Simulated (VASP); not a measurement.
Write the native input for VASP 6.6.1 that does the following.

| Property | Result |
| --- | --- |
| Task | single point |
| Functional | PBE |
| Potentials or basis | VASP PAW PBE potentials, release 64 (Zn, Sb, Sn_d) |
| Cutoff | 520 eV |
| k mesh | 6 × 5 × 1 |
| Occupations | fermi-dirac, width 0.05 eV |
| Spin | no spin polarisation |
| Dipole correction | yes |
| Further INCAR settings | ALGO = Normal; EDIFF = 1e-07; NBANDS = 56 |

The structure of Zn3Sn2Sb5 lies in POSCAR:

```
Zn3Sn2Sb5
1.0
    4.4856440300      0.0000000000      0.0000000000
    0.0000000000      6.2755422500      0.0000000000
    0.0000000000      0.0000000000     23.9712880600
Zn Sb Sn
3 5 2
Direct
    0.0000000000      0.0000000000      0.3128743012
    0.0000000000      0.0000000000      0.5000000000
    0.0000000000      0.0000000000      0.6871256988
    0.5000000000      0.7775965800      0.3128743012
    0.0000000000      0.2224034200      0.4064371506
    0.5000000000      0.7775965800      0.5000000000
    0.0000000000      0.2224034200      0.5935628494
    0.5000000000      0.7775965800      0.6871256988
    0.5000000000      0.5000000000      0.4064371506
    0.5000000000      0.5000000000      0.5935628494
```

The cell isn't the ideal one: the (1 0 0) slab of ZnSnSb2, cut from the database cell, not relaxed.

One way to write it, as run:

INCAR

```
ALGO = Normal
DIPOL = 0.5 0.5 0.500
EDIFF = 1E-7
ENCUT = 520
GGA = PE
IDIPOL = 3
ISIF = 2
ISMEAR = -1
LASPH = True
LCHARG = True
LDIPOL = True
LELF = True
LREAL = False
LVACPOTAV = True
LVHAR = True
LWAVE = False
NBANDS = 56
NELM = 80
PREC = Accurate
SIGMA = 0.05
```

KPOINTS

```
k-points
0
Gamma
  6 5 1
```

Potentials or basis: VASP PAW PBE potentials, release 64 (Zn, Sb, Sn_d).

The run is started by

```console
$ cat potpaw_PBE.64/Zn/POTCAR potpaw_PBE.64/Sb/POTCAR potpaw_PBE.64/Sn_d/POTCAR > POTCAR
$ mpirun -np 1 vasp_std > vasp.out
```

It gave:

```yaml
Largest_force: 0.889 eV/Å
Band_gap_on_the_k_mesh: none (metal or under the smearing width)
Work_function_of_the_upper_face: 4.37 eV
Work_function_of_the_lower_face: 4.37 eV
```

It took 17 min on 1 thread of Intel(R) Xeon(R) Platinum 8488C (Sapphire Rapids), with other jobs on the host, peak memory 0.91 GiB.
